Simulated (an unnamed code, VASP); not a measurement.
# AlP: VASP beside the unnamed code, part 2 of 2

One calculation is typed for both programs; each brings its own data sets. How far apart do they land? The cell is taken from a series of runs on this material, whose earlier steps may have relaxed, scaled, displaced or heated it; both programs get it as it stands.

VASP 6.6.1 and the unnamed code.

So far: Starting point; VASP: zone-centre phonons, LDA.

**3. The unnamed code: zone-centre phonons, LDA**

Level of this step: the unnamed code beside VASP: Kohn-Sham DFT, plane waves, LDA (unnamed code).

The unnamed code runs on its default PAW (the set named soft_2) files.

The same cell, functional (in two slightly different forms) and mesh now go to the unnamed code, which takes its cutoff from its data sets.

Contents of input.yaml:

```yaml
crystal:
  lattice:
    - [0.0, 2.7615266063, 2.7615266063]
    - [2.7615266063, 0.0, 2.7615266063]
    - [2.7615266063, 2.7615266063, 0.0]
  atoms:
    - { symbol: Al, position: [0.0, 0.0, 0.0] }
    - { symbol: P, position: [0.25, 0.25, 0.25] }
kpoints:
  mp_grid: { grid: [8, 8, 8] }
hamiltonian:
  xc: lda
scf:
  occupations: { method: fixed }
output:
  eigenvalues: true
phonons:
  method: dfpt
  dielectric: true
  rigid_motions: translations
  qmesh: [4, 4, 4]
  temperatures: { t_max: 1000, t_step: 50 }
  qpath:
    path:
      - [[0.0, 0.0, 0.0], [-0.5, -0.5, 0.0], [-0.375, -0.375, 0.25]]
      - [[-0.375, 0.0, 0.375], [0.0, 0.0, 0.0], [0.0, 0.0, 0.5], [-0.5, -0.25, 0.25], [-0.5, -0.5, 0.0]]
    npoints: 10
```

On the command line:

```bash
$ dft run input.yaml --threads 4 --pin off --max-ram 16384MiB --backend cpu --events-out ev --progress --plain --runs-dir out
```

Numbers of over 12 decimals in the logs are rounded to 6 here.

What it wrote:

```text
Warning: phonons: the dynamical matrix that this run interpolates holds no multipole term above the dipole-dipole one, and a site of this crystal is no centre of inversion, so its interpolated transverse optical and acoustic branches and sound speeds can stay off near Gamma, and the density of states and the thermodynamics with them. What a run solves at a wave vector of phonons.qpoints, Gamma apart, where the deck admits one, is free of this, and under fd what a larger phonons.supercell samples
Engine: dft, aarch64-unknown-linux-gnu
Pseudopotentials: kind: paw
Pseudopotential: Al, paw, valence charge 3, recommended cutoff 420 eV (normal), Al.paw
Pseudopotential: P, paw, valence charge 5, recommended cutoff 420 eV (normal), P.paw
Functional definition: SPW92
  exchange = slater_x
  correlation = pw_c
Crystal: 2 atoms, lattice volume = 42.119 Å³
Basis set: ecut = 420 eV, 869 PW (Γ), exchange–correlation on 54×54×54 points (8 copies of the dense FFT grid, shifted against one another)
Bands: 8, of which v1, the nominal top of the filled ones, is band 4 counted from 1 (3 counted from 0)
Symmetry: 24 space group operations
k-points: 95 of 512 (irreducible under 4 space group operations, time reversal used)
Non-local potential: Al, projectors of the file, l = 0: 2, l = 1: 2, l = 2: 1
Non-local potential: P, projectors of the file, l = 0: 2, l = 1: 2, l = 2: 2
PAW form: soft (Blöchl's): semilocal exchange-correlation on the pseudo side does not see the compensation charge
PAW frozen core: Al, regenerated for the run's functional, and the local potential with it (the file was generated under x = pbe(κ = 0.804, μ = 0.219515), c = pbe(β = 0.066725))
PAW frozen core: P, regenerated for the run's functional, and the local potential with it (the file was generated under x = pbe(κ = 0.804, μ = 0.219515), c = pbe(β = 0.066725))
PAW one-centre angular grid: Al, 110 points (default); XC on 64 Gauss nodes
PAW one-centre angular grid: P, 110 points (default); XC on 64 Gauss nodes
Initial density: superposition of atomic densities (neutral atoms: chi_scale 0, normalization atom), corrected by the library's trained network
Initial wavefunctions: pseudopotential atomic-orbital guess
Functional: x = slater, c = lda
SCF iter   1: F=—  HF=-1240.018124 eV  |F-HF|=—  |Δ(HF+E_count)|=         —  Δρ=4.39e-3  dr2=8.83e-3  ethr=1.77e-3  ⟨swp⟩=5.4  Hψ=5566  notcnv=0  defer=176
preconditioner: auto → none  [insulator: Δε(μ)=1.467 eV  Ē_g=9.694 eV  n_scr=8 (ndim 8)  ℏωp=16.2 eV  f_vac=0.000  ε∞_Penn≈3.8]
SCF iter   2: F=—  HF=-1240.015653 eV  |F-HF|=—  |Δ(HF+E_count)|=   2.47e-3  Δρ=1.96e-3  dr2=1.01e-3  ethr=1.10e-4  ⟨swp⟩=2.7  Hψ=1917  notcnv=0  defer=180
SCF iter   3: F=—  HF=-1240.015438 eV  |F-HF|=—  |Δ(HF+E_count)|=   2.15e-4  Δρ=5.57e-4  dr2=1.12e-4  ethr=1.26e-5  ⟨swp⟩=2.6  Hψ=1189  notcnv=0  defer=181
SCF iter   4: F=—  HF=-1240.015421 eV  |F-HF|=—  |Δ(HF+E_count)|=   1.70e-5  Δρ=3.41e-5  dr2=3.56e-7  ethr=1.40e-6  ⟨swp⟩=2.1  Hψ=1045  notcnv=0  defer=171
SCF iter   5: F=—  HF=-1240.015421 eV  |F-HF|=—  |Δ(HF+E_count)|=   1.70e-7  Δρ=9.88e-6  dr2=3.21e-8  ethr=4.46e-9  ⟨swp⟩=2.2  Hψ=1188  notcnv=0  defer=148
SCF iter   6: F=—  HF=-1240.015421 eV  |F-HF|=—  |Δ(HF+E_count)|=   1.48e-8  Δρ=9.23e-7  dr2=2.20e-10  ethr=4.02e-10  ⟨swp⟩=2.6  Hψ=1142  notcnv=0  defer=148
SCF iter   7: F=-1240.015421 eV  HF=-1240.015421 eV  |F-HF|=9.09e-13  |Δ(HF+E_count)|=  6.62e-11  Δρ=8.38e-8  dr2=1.80e-12  ethr=1.25e-12  ⟨swp⟩=11.1  Hψ=6295  notcnv=0
SCF 1 converged in 7 iterations: F = -1240.015421 eV  dr2 = 1.80e-12
  greatest PAW one-centre occupation: 0.776 electrons in one spin orbital (limit 2), on the P atom at site 1 (counted from 0), in its partial waves of l = 0
DFPT response loops at Γ: preconditioner auto → none (the input reference at scf.mixing.eps_inf says where Resta's filter doesn't serve); β = 0.50; Broyden in place of MSR1
── the response to a field inside a basis, on 8×8×8 k-points: an SCF that follows is theirs, and a resumed run solves both again ──
Bands: 5, of which v1, the nominal top of the filled ones, is band 4 counted from 1 (3 counted from 0)
k-points: 60 of 512 (irreducible under 6 space group operations, time reversal used)
Initial density: handed on by an earlier stage of this run
Initial wavefunctions: pseudopotential atomic-orbital guess (no wavefunctions were taken with the density)
Eigensolver: Dense (60 Hₖ)
SCF iter   1: F=—  HF=-1240.016382 eV  |F-HF|=—  |Δ(HF+E_count)|=         —  Δρ=8.26e-5  dr2=1.56e-6  ethr=1.00e-1
preconditioner: auto → none  [insulator: Δε(μ)=1.704 eV  Ē_g=7.593 eV  n_scr=8 (ndim 8)  ℏωp=16.2 eV  f_vac=0.000  ε∞_Penn≈5.5]
SCF iter   2: F=—  HF=-1240.016382 eV  |F-HF|=—  |Δ(HF+E_count)|=   6.80e-8  Δρ=4.05e-5  dr2=1.37e-7  ethr=1.95e-8
SCF iter   3: F=-1240.016382 eV  HF=-1240.016382 eV  |F-HF|=2.74e-8  |Δ(HF+E_count)|=   8.56e-8  Δρ=1.89e-5  dr2=2.59e-8  ethr=1.71e-9
SCF 1 converged in 3 iterations: F = -1240.016382 eV  dr2 = 2.59e-8
  greatest PAW one-centre occupation: 0.777 electrons in one spin orbital (limit 2), on the P atom at site 1 (counted from 0), in its partial waves of l = 0
DFPT response loops at Γ: mixed as the last ones told, above
[...]
Internal energy: -1240.015421 eV  (E = F + TS)
E sigma→0 (E₀):  -1240.015421 eV
Fermi energy:    4.540059 eV
--- Per-component energies (eV) ---
  E_band       = 1.280467
  E_kinetic    = 92.966432
  E_local      = -86.632081  (includes V_loc(G=0)·N_el)
  E_nonlocal   = 46.284794
  E_hartree    = 25.411760
  E_xc         = -100.239142
  E_vxc        = -89.823002  (∫ρ·V_xc dr)
  E_paw        = -983.407008  (= ΣΔE_a)
  E_vpaw       = -12.339190  (= ΣTr[D̂ρ^β])
  E_aug_tail   = -0.000001  (compensation charges beyond the density's cutoff)
  E_ewald      = -234.573244
  E_core_change = 0.173068  (= ΣΔE_core)
  E_smearing   = -0.000000  (= −TS)
  E_closure    = -0.000000  (closes the sum)
  Σ components = -1240.015421   (vs F -1240.015421, Δ=0.00e0)
--- Band table (eV; the first three rows and the last of 95) ---
  k-point 0: bands = ["-6.7749", "4.5401", "4.5401", "4.5401", "7.3552", "8.9671", "8.9671", "8.9671"]
  k-point 1: bands = ["-6.6085", "3.3006", "4.3955", "4.3955", "7.8841", "9.2411", "9.2411", "9.3777"]
  k-point 2: bands = ["-6.1413", "1.3898", "4.1082", "4.1082", "7.5774", "9.5502", "9.5502", "11.0971"]
  k-point 94: bands = ["-4.4860", "-0.3314", "1.4577", "1.8033", "8.7492", "10.2070", "10.5258", "10.6721"]
--- Phonons (Γ-DFPT): 2 representative perturbations + reference, on 95 of 512 k-points (Σ response iterations 6) ---
  k mesh reduced under 4 symmetry operations, with k and −k counted as one. Each operation leaves every solved perturbation unchanged. A smaller set is not considered because the run solves the response to a homogeneous field
  ASR residual: 1.114e-4 → 0.000e0 eV/Å²; symmetrization residual: 4.633e-7 eV/Å²
  ASR residual per site (eV/Å²): 8.20e-6 1.11e-4
  Γ frequencies (cm⁻¹): 0.00 0.00 0.00 414.86 414.86 414.86
  ε∞ (high-frequency dielectric tensor):
        8.424479     0.000000     0.000000
        0.000000     8.424479     0.000000
        0.000000     0.000000     8.424479
  ε⁰ (static dielectric tensor: ions relaxed, cell fixed):
       10.803752     0.000000    -0.000000
        0.000000    10.803752    -0.000000
       -0.000000    -0.000000    10.803752
  ε⁰ − ε∞ (ionic part):
        2.379273     0.000000    -0.000000
        0.000000     2.379273    -0.000000
       -0.000000    -0.000000     2.379273
  softest optical mode at Γ: 414.86 cm⁻¹; the repairs (sum rule, projections) moved no ω² at Γ by more than (1.00 cm⁻¹)²
  Born effective charges Z* (e; rows j = field, columns β = displacement):
    site 0:
         2.24819    0.00000   -0.00000
         0.00000    2.24819    0.00000
        -0.00000    0.00000    2.24819
    site 1:
        -2.24819   -0.00000    0.00000
        -0.00000   -2.24819   -0.00000
         0.00000   -0.00000   -2.24819
  Z* charge neutrality: 2.697e-4 e pre-enforcement
  solved inside a basis spanned on kpoints, on 8×8×8 k-points, its susceptibility summed on 12×12×12: ε∞ is read to err by 2.3e-2, Z* by 7.7e-3 e (field_mesh: kpoints solves on kpoints); Z* is corrected for what the basis lacks
  optical modes at Γ without the LO–TO term, one row a degenerate level:
      ω (cm⁻¹)  modes    IR ((D/Å)²/amu)
        414.86      3            24.2594
  optical modes at Γ + LO–TO along q̂ = [1.0000, 0.0000, 0.0000]:
      ω (cm⁻¹)  modes    IR ((D/Å)²/amu)
        414.86      2            16.1729
        469.80      1             8.0865
  optical modes at Γ + LO–TO along q̂ = [0.0000, 1.0000, 0.0000]:
      ω (cm⁻¹)  modes    IR ((D/Å)²/amu)
        414.86      2            16.1729
        469.80      1             8.0865
  optical modes at Γ + LO–TO along q̂ = [0.0000, 0.0000, 1.0000]:
      ω (cm⁻¹)  modes    IR ((D/Å)²/amu)
        414.86      2            16.1729
        469.80      1             8.0865
--- Phonons (arbitrary-q DFPT): 8 irreducible q on the 4×4×4 mesh ---
  q = [0.0000, 0.0000, 0.0000] (star 1, of the zone-centre solve; hermiticity 1.02e-7, symmetrization 1.17e-15): -0.00 0.00 0.00 414.86 414.86 414.86
  q = [0.0000, 0.0000, 0.2500] (star 8, 2 solved perturbations on 288 of 512 k-point pairs; hermiticity 5.63e-8, symmetrization 5.69e-15): 87.12 87.12 201.45 403.55 403.55 441.08
  q = [0.0000, 0.0000, -0.5000] (star 4, 2 solved perturbations on 150 of 512 k-point pairs; hermiticity 3.13e-8, symmetrization 8.18e-15): 109.68 109.68 327.53 375.01 398.24 398.24
  q = [0.0000, 0.2500, 0.2500] (star 6, 4 solved perturbations in 528 linear systems a pass and spin channel, the states on 164 of 512 k-point pairs; hermiticity 4.46e-8, symmetrization 3.76e-15): 119.62 119.62 205.66 391.83 391.83 448.62
  q = [0.0000, 0.2500, -0.5000] (star 24, 4 solved perturbations in 1600 linear systems a pass and spin channel, the states on 512 of 512 k-point pairs; hermiticity 3.30e-8, symmetrization 1.96e-15): 137.93 180.48 284.68 372.79 385.62 405.90
  q = [0.0000, 0.2500, -0.2500] (star 12, 4 solved perturbations in 904 linear systems a pass and spin channel, the states on 288 of 512 k-point pairs; hermiticity 7.08e-8, symmetrization 4.58e-15): 126.53 177.65 254.29 376.35 390.74 414.94
  q = [0.0000, -0.5000, -0.5000] (star 3, 4 solved perturbations in 308 linear systems a pass and spin channel, the states on 95 of 512 k-point pairs; hermiticity 1.59e-8, symmetrization 3.42e-15): 148.31 148.31 334.73 380.36 380.36 394.11
  q = [0.2500, -0.5000, -0.2500] (star 6, 4 solved perturbations in 502 linear systems a pass and spin channel, the states on 164 of 512 k-point pairs; hermiticity 3.07e-8, symmetrization 4.42e-15): 176.47 197.28 304.65 339.58 383.26 398.32
  sum rule: each row above includes the acoustic sum rule's correction from the zone centre's row sums; it moved no ω² by more than (0.99 cm⁻¹)²
  mesh force constants: q→R imaginary residual 1.69e-18; ASR residual 1.114e-4 → 0.000e0 eV/Å²; symmetrization residual 5.329e-15 eV/Å²
  interpolated dispersion: 63 rows × 6 modes
  density of states and harmonic sums: on the 20×20×20 q-mesh, interpolated from the force constants of a 4×4×4 supercell (with the dipole–dipole term)
  largest difference from the sums on the solved wave vectors: F 9.45e-3 eV, S 1.35e-5 and C_V 4.00e-6 eV/K
  zero-point energy: 0.107383 eV/cell   skipped modes (ω ≤ 0): 3   left out of the sums: 6.25e-5 of the cell's modes: C_V's classical limit lies that fraction below 3 k_B per atom; for a crystal, a wire or a layer, F and S can be off by more, and a phonons.interpolated_qmesh denser along its periods is the remedy for the sampling
[key lines of the parts left out:]
SCF converged after 7 iterations
Free energy (F): -1240.015421 eV
```

Run time: 40 s. Hardware: 4 threads of Arm Neoverse V1, shared host; peak memory 0.7 GiB.

**4. Differences**

Known differences besides the potentials themselves: the two LDA forms differ slightly; fixed occupations in the unnamed code, narrow Gaussian smearing in VASP; VASP's run holds the zone centre alone; VASP's response is taken on the typed mesh, the unnamed code refines its own for the field response alone; the cutoff is 420 eV in the unnamed code and 500 eV in VASP; VASP's log shows a relativistic correction to its local exchange, the unnamed code's none. Total energies have different zeros and are not compared.

Compared:

```
                                     quantity  unnamed  VASP  difference
                                        ε∞ xx    8.42   8.70     -3.13 %
                                        ε∞ yy    8.42   8.70     -3.13 %
                                        ε∞ zz    8.42   8.70     -3.13 %
Born charge of Al1 (mean of the diagonal) (e)    2.25   2.26       -0.01
 Born charge of P2 (mean of the diagonal) (e)   -2.25  -2.26       +0.01
                   optical mode 1 to 3 (cm⁻¹)   414.9  415.2     -0.09 %
```

Modes are paired by rising frequency, not by their patterns, so a pair may set unlike modes beside each other; they are those without the splitting of longitudinal modes.

**5. What came out**

| Property | Result |
| --- | --- |
| r.m.s. difference of the optical zone-centre modes, each program's sorted by frequency (zone-centre phonons, LDA) | 0.38 cm⁻¹ |
| difference in ε∞ xx (zone-centre phonons, LDA) | -3.1 % |

The r.m.s. difference of the optical zone-centre modes, each program's sorted by frequency is 0.38 cm⁻¹ (zone-centre phonons, LDA). Among the rows given in per cent, the largest difference of the zone-centre phonons, LDA pair is in ε∞ xx, -3.1 %. Such differences can come from data sets, numerical settings and the points named under the comparisons, not from the functional's error against experiment.

[Lines on the potential files, build, host, timing and source positions are cut from VASP's logs without a mark.]

[Logs are printed without paths, hosts, clocks, repeated set-up lines and the standing remarks that a program may print on its own settings, such as how far it seeks lower states.]

[Hosts, paths, dates, database ids (printed as entryN), source tags and the programs' standing remarks are cut or masked in the printed files.]

[VASP runs that did not converge can be left out without a line of their own.]
